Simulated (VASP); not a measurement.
# Lu2C (R-3m) in VASP: electric field gradients with PBEsol

Aim: the electric field gradients of Lu2C with PBEsol.

Program: VASP 6.6.1. These are calculated values, not measurements. Logs are shortened: lines on timing, memory, paths and dates and some standing lists are left out, and cuts for length are marked.

### 1 The cell of the first run

The structure is trigonal, space group R-3m (No. 166). Conventional cell: a = 3.495 Å, b = 3.495 Å, c = 17.513 Å, α = 90.00°, β = 90.00°, γ = 120.00°. Within 3.3 Å of Lu (site symmetry 3m) lie 3 C at 2.40 Å and 3 Lu at 3.29 Å. Within 3.2 Å of C (site symmetry -3m) lie 6 Lu at 2.40 Å.

### 2 Electric field gradients, PBEsol

The input, INCAR:

```
ALGO = Normal
EDIFF = 1E-8
ENCUT = 520
GGA = PS
ISIF = 2
ISMEAR = -1
LASPH = True
LCHARG = False
LEFG = True
LREAL = False
LWAVE = False
NBANDS = 34
NELM = 100
PREC = Accurate
SIGMA = 0.05
```

The input, KPOINTS:

```
k-points
0
Gamma
  10 10 10
```

The input, POSCAR:

```
Lu2C
1.0
    1.7472529933      1.0087769860      5.8376808670
   -1.7472529933      1.0087769860      5.8376808670
    0.0000000000     -2.0175539720      5.8376808670
Lu C
2 1
Direct
    0.2408272300      0.2408272300      0.2408272300
    0.7591727700      0.7591727700      0.7591727700
    0.5000000000      0.5000000000      0.5000000000
```

Potentials or basis: VASP PAW PBE potentials, release 64 (Lu, C).

On the command line:

```
cat potpaw_PBE.64/Lu/POTCAR potpaw_PBE.64/C/POTCAR > POTCAR
mpirun -np 1 vasp_std > vasp.out
```

OUTCAR:

```text
EDIFF = 1E-8
   ENCUT = 520
   GGA = PS
   ISIF = 2
   ISMEAR = -1
   LASPH = True
   LREAL = False
   NELM = 100
   PREC = Accurate

 ion  position               nearest neighbor table
   1  0.241  0.241  0.241-   3 2.40   3 2.40   3 2.40   2 3.29   2 3.29   2 3.29
   2  0.759  0.759  0.759-   3 2.40   3 2.40   3 2.40   1 3.29   1 3.29   1 3.29
   3  0.500  0.500  0.500-   1 2.40   2 2.40   1 2.40   1 2.40   2 2.40   2 2.40

  LATTYP: Found a trigonal (rhomboedric) cell.
 ALAT       =     6.1764910698
 COS(alpha) =     0.8399491642

  Lattice vectors:

 A1 = (   1.7472529933,   1.0087769860,   5.8376808670)
 A2 = (  -1.7472529933,   1.0087769860,   5.8376808670)
 A3 = (   0.0000000000,  -2.0175539720,   5.8376808670)

Analysis of symmetry for initial positions (statically):
=====================================================================
 Subroutine PRICEL returns:
 Original cell was already a primitive cell.

 Routine SETGRP: Setting up the symmetry group for a
 trigonal (rhombohedral) supercell.

 Subroutine GETGRP returns: Found 12 space group operations
 (whereof 12 operations were pure point group operations)
 out of a pool of 12 trial point group operations.

The static configuration has the point symmetry D_3d.

Analysis of symmetry for dynamics (positions and initial velocities):
=====================================================================
 Subroutine PRICEL returns:
 Original cell was already a primitive cell.

 Routine SETGRP: Setting up the symmetry group for a
 trigonal (rhombohedral) supercell.

 Subroutine GETGRP returns: Found 12 space group operations
 (whereof 12 operations were pure point group operations)
 out of a pool of 12 trial point group operations.

The dynamic configuration has the point symmetry D_3d.

 Subroutine INISYM returns: Found 12 space group operations
 (whereof 12 operations are pure point group operations),
 and found     1 'primitive' translations

----------------------------------------------------------------------------------------

                                     Primitive cell

  volume of cell :      61.7366

  direct lattice vectors                    reciprocal lattice vectors
     1.747252993  1.008776986  5.837680867     0.286163482  0.165216563  0.057100301
    -1.747252993  1.008776986  5.837680867    -0.286163482  0.165216563  0.057100301
     0.000000000 -2.017553972  5.837680867     0.000000000 -0.330433126  0.057100301

  length of vectors
     6.176491070  6.176491070  6.176491070     0.335330427  0.335330427  0.335330427

  position of ions in fractional coordinates (direct lattice)
     0.240827230  0.240827230  0.240827230
     0.759172770  0.759172770  0.759172770
     0.500000000  0.500000000  0.500000000

  ion indices of the primitive-cell ions
   primitive index   ion index
                 1           1
                 2           2
                 3           3

----------------------------------------------------------------------------------------

 KPOINTS: k-points

Automatic generation of k-mesh.
 Grid dimensions read from file:
 generate k-points for:   10   10   10

 Generating k-lattice:

  Cartesian coordinates                     Fractional coordinates (reciprocal lattice)
     0.028616348  0.016521656  0.005710030     0.100000000  0.000000000  0.000000000
    -0.028616348  0.016521656  0.005710030     0.000000000  0.100000000  0.000000000
     0.000000000 -0.033043313  0.005710030     0.000000000  0.000000000  0.100000000

  Length of vectors
     0.033533043  0.033533043  0.033533043

  Shift w.r.t. Gamma in fractional coordinates (k-lattice)
     0.000000000  0.000000000  0.000000000

 Subroutine IBZKPT returns following result:
 ===========================================

 Found    116 irreducible k-points:

 Following reciprocal coordinates:
            Coordinates               Weight
  0.000000  0.000000  0.000000      1.000000
  0.100000  0.000000  0.000000      6.000000
  0.200000  0.000000  0.000000      6.000000
  0.300000  0.000000 -0.000000      6.000000
  0.400000  0.000000  0.000000      6.000000
  0.500000  0.000000  0.000000      3.000000
[... 16 lines left out ...]
  0.300000  0.300000 -0.000000      6.000000
  0.400000  0.300000  0.000000     12.000000
 [... further k-points ...]
   k-points           NKPTS =    116   k-points in BZ     NKDIM =    116   number of bands    NBANDS=     34
   number of dos      NEDOS =    301   number of ions     NIONS =      3
   total plane-waves  NPLWV = 110592
   dimension x,y,z NGX =    48 NGY =   48 NGZ =   48
   dimension x,y,z NGXF=    96 NGYF=   96 NGZF=   96
   ions per type =               2   1
   NGX,Y,Z   is equivalent  to a cutoff of  12.92, 12.92, 12.92 a.u.
   NGXF,Y,Z  is equivalent  to a cutoff of  25.84, 25.84, 25.84 a.u.
 SYSTEM =  unknown system
   PREC   = accura    normal or accurate (medium, high low for compatibility)
   ISTART =      0    job   : 0-new  1-cont  2-samecut
   ICHARG =      2    charge: 1-file 2-atom 10-const
   ISPIN  =      1    spin polarized calculation?
   LNONCOLLINEAR =      F non collinear calculations
   LSORBIT =      F    spin-orbit coupling
   LASPH  =      T    aspherical Exc in radial PAW
   ENCUT  =  520.0 eV  38.22 Ry    6.18 a.u.  11.48 11.48 11.48*2*pi/ulx,y,z
   NELM   =    100;   NELMIN=  2; NELMDL= -5     # of ELM steps
   EDIFF  = 0.1E-07   stopping-criterion for ELM
   LREAL  =      F    real-space projection
   EDIFFG = 0.1E-06   stopping-criterion for IOM
   NSW    =      0    number of steps for IOM
   IBRION =     -1    ionic relax: 0-MD 1-quasi-New 2-CG
   NFREE  =      0    steps in history (QN), initial steepest desc. (CG)
   ISIF   =      2    stress and relaxation
   ISYM   =      2    0-nonsym 1-usesym 2-fastsym
   POTIM  = 0.5000    time-step for ionic-motion
   TEBEG  =    0.0;   TEEND  =   0.0 temperature during run
   PSTRESS=    0.0 pullay stress
   NELECT =      54.0000    total number of electrons
   NUPDOWN=      -1.0000    fix difference up-down
   EMIN   =  10.00;   EMAX   =-10.00  energy-range for DOS
   EFERMI =   0.00;   METHOD = LEGACY
   ISMEAR =    -1;   SIGMA  =   0.05  broadening in eV -4-tet -1-fermi 0-gaus
   EFERMI_NEDOS =   21; number of points for ismear=-14 and -15
   IALGO  =     38    algorithm
   IMIX   =      4    mixing-type and parameters
     AMIX     =   0.40;   BMIX     =  1.00
     AMIX_MAG =   1.60;   BMIX_MAG =  1.00
  volume/ion in A,a.u.               =      20.58       138.87
  Fermi-wavevector in a.u.,A,eV,Ry     =   1.565640  2.958631 33.350988  2.451228
  Thomas-Fermi vector in A             =   2.668086
   LORBIT       =      0    0 simple, 1 ext, 2 COOP (PROOUT), +10 PAW based schemes
   GGA     = PS    functional components
   LHFCALC =     F    Hartree Fock is set to
   AEXX    =    0.0000 exact exchange contribution
   IVDW    =     0    specifies the selected vdW correction
   LEPSILON=     F    determine dielectric tensor
   LRPA    =     F    only Hartree local field effects (RPA)
 non-spin polarized calculation
  energy-cutoff  :      520.00
  volume of cell :       61.74
 maximum number of plane-waves:      1707
 NGX is ok and might be reduce to    48
   NGX = 23   NGY = 23   NGZ = 23

 number of electron      53.9999998 magnetization

 Free energy of the ion-electron system (eV)
  ---------------------------------------------------
  ext. energy  EPLUGINS =         0.00000000
  ---------------------------------------------------
  free energy    TOTEN  =       -20.64489814 eV

  energy without entropy =      -20.62562290  energy(sigma->0) =      -20.63526052

 E-fermi :   2.3537     XC(G=0): -11.1084

 val. band max:        2.3502760118   @ k =  -0.4000   0.2000   0.0000
 cond. band min:       2.3584329374   @ k =  -0.3000   0.5000   0.1000
 fundamental gap:      0.0081569257
 Fermi energy:         2.3536625777

 k-point     1 :       0.0000    0.0000    0.0000
  band No.  band energies     occupation
      1     -53.1186      2.00000
      2     -53.0848      2.00000
      3     -24.1148      2.00000
      4     -23.6699      2.00000
      5     -23.6699      2.00000
      6     -23.6017      2.00000
[... 26 lines left out ...]
     33       7.2058      0.00000
     34       8.1747      0.00000
[... 820 lines left out ...]
      4     -24.0028      2.00000
      5     -23.8155      2.00000
      6     -23.7586      2.00000
[... 26 lines left out ...]
     33       8.3643      0.00000
     34       8.4825      0.00000

 [... further k-points ...]

------------------------ aborting loop because EDIFF is reached ----------------------------------------

  FORCE on cell =-STRESS in cart. coord.  units (eV):
  Direction    XX          YY          ZZ          XY          YZ          ZX
  --------------------------------------------------------------------------------------
  -------------------------------------------------------------------------------------
  Total       -0.9578617     -0.9578617     -0.5348565      0.0000000      0.0000000      0.0000000
  in kB      -24.8582673    -24.8582673    -13.8805064      0.0000000      0.0000000      0.0000000
  external PRESSURE =     -21.1990136 kB  Pullay stress =       0.0000000 kB

 VOLUME and BASIS-vectors are now :
 -----------------------------------------------------------------------------
  energy-cutoff  :      520.00
  volume of cell :       61.74
      direct lattice vectors                 reciprocal lattice vectors
     1.747252993  1.008776986  5.837680867     0.286163482  0.165216563  0.057100301
    -1.747252993  1.008776986  5.837680867    -0.286163482  0.165216563  0.057100301
     0.000000000 -2.017553972  5.837680867     0.000000000 -0.330433126  0.057100301

 POSITION                                       TOTAL-FORCE (eV/Angst)
 -----------------------------------------------------------------------------------
      0.00000      0.00000      4.21762        -0.000000     -0.000000     -0.014915
      0.00000      0.00000     13.29543        -0.000000      0.000000      0.014915
      0.00000      0.00000      8.75652         0.000000     -0.000000      0.000000
 -----------------------------------------------------------------------------------
    total drift:                                0.000000      0.000000     -0.000000

  FREE ENERGIE OF THE ION-ELECTRON SYSTEM (eV)
  ---------------------------------------------------
  free  energy   TOTEN  =       -20.6448981438 eV

  energy  without entropy=      -20.6256228959  energy(sigma->0) =      -20.63526052

 Electric field gradients (V/A^2)
---------------------------------------------------------------------
 ion       V_xx      V_yy      V_zz      V_xy      V_xz      V_yz
---------------------------------------------------------------------
   1       7.189     7.189   -14.378    -0.000     0.000    -0.000
   2       7.189     7.189   -14.378    -0.000     0.000    -0.000
   3      -3.904    -3.904     7.807     0.000     0.000    -0.000
---------------------------------------------------------------------

 Electric field gradients after diagonalization (V/A^2)
 (convention: |V_zz| > |V_xx| > |V_yy|)
----------------------------------------------------------------------
 ion       V_xx      V_yy      V_zz     asymmetry (V_yy - V_xx)/ V_zz
----------------------------------------------------------------------
   1       7.189     7.189   -14.378       0.000
   2       7.189     7.189   -14.378       0.000
   3      -3.904    -3.904     7.807       0.000
----------------------------------------------------------------------

           NMR quadrupolar parameters

 Cq : quadrupolar parameter    Cq=e*Q*V_zz/h
 eta: asymmetry parameters     (V_yy - V_xx)/ V_zz
 Q  : nuclear electric quadrupole moment in mb (millibarn)
----------------------------------------------------------------------
 ion       Cq(MHz)       eta       Q (mb)
----------------------------------------------------------------------
   1      -0.035       0.000       1.000
   2      -0.035       0.000       1.000
   3       0.019       0.000       1.000
----------------------------------------------------------------------
```

Wall time 5.8 min (1 thread of Intel Xeon Platinum 8559C (Emerald Rapids), shared host); peak memory 0.47 GiB.

What came out:

```
Free energy                             : -20.6449 eV
Pressure                                : -2.1 GPa
Largest force                           : 0.015 eV/Å
Band gap on the k mesh                  : zero (bands 27 and 28 overlap by 0.22 eV)
Largest electric field gradient by atom : Lu -14.4; C +7.8 V/Å²
```

Forces in eV/Å, atoms in the order of the input:
```
Lu   0.000  0.000 -0.015
Lu   0.000  0.000  0.015
C    0.000  0.000  0.000
```

Stress tensor (GPa, compression positive):
```
-2.49  0.00  0.00
 0.00 -2.49  0.00
 0.00  0.00 -1.39
```

Electric field gradients, principal values (V/Å²):
```tsv
atom	least	middle	greatest (by size)
1 Lu	7.189	7.189	-14.378
2 Lu	7.189	7.189	-14.378
3 C	-3.904	-3.904	7.807
```

Caveat: without QUAD_EFG the Cq values of the log hold for a quadrupole moment of 1 mb, not for the nuclei; the PAW data sets were made with another functional, which shifts forces and pressure a little; spin-orbit coupling is left out, which moves the levels of the heavy elements.
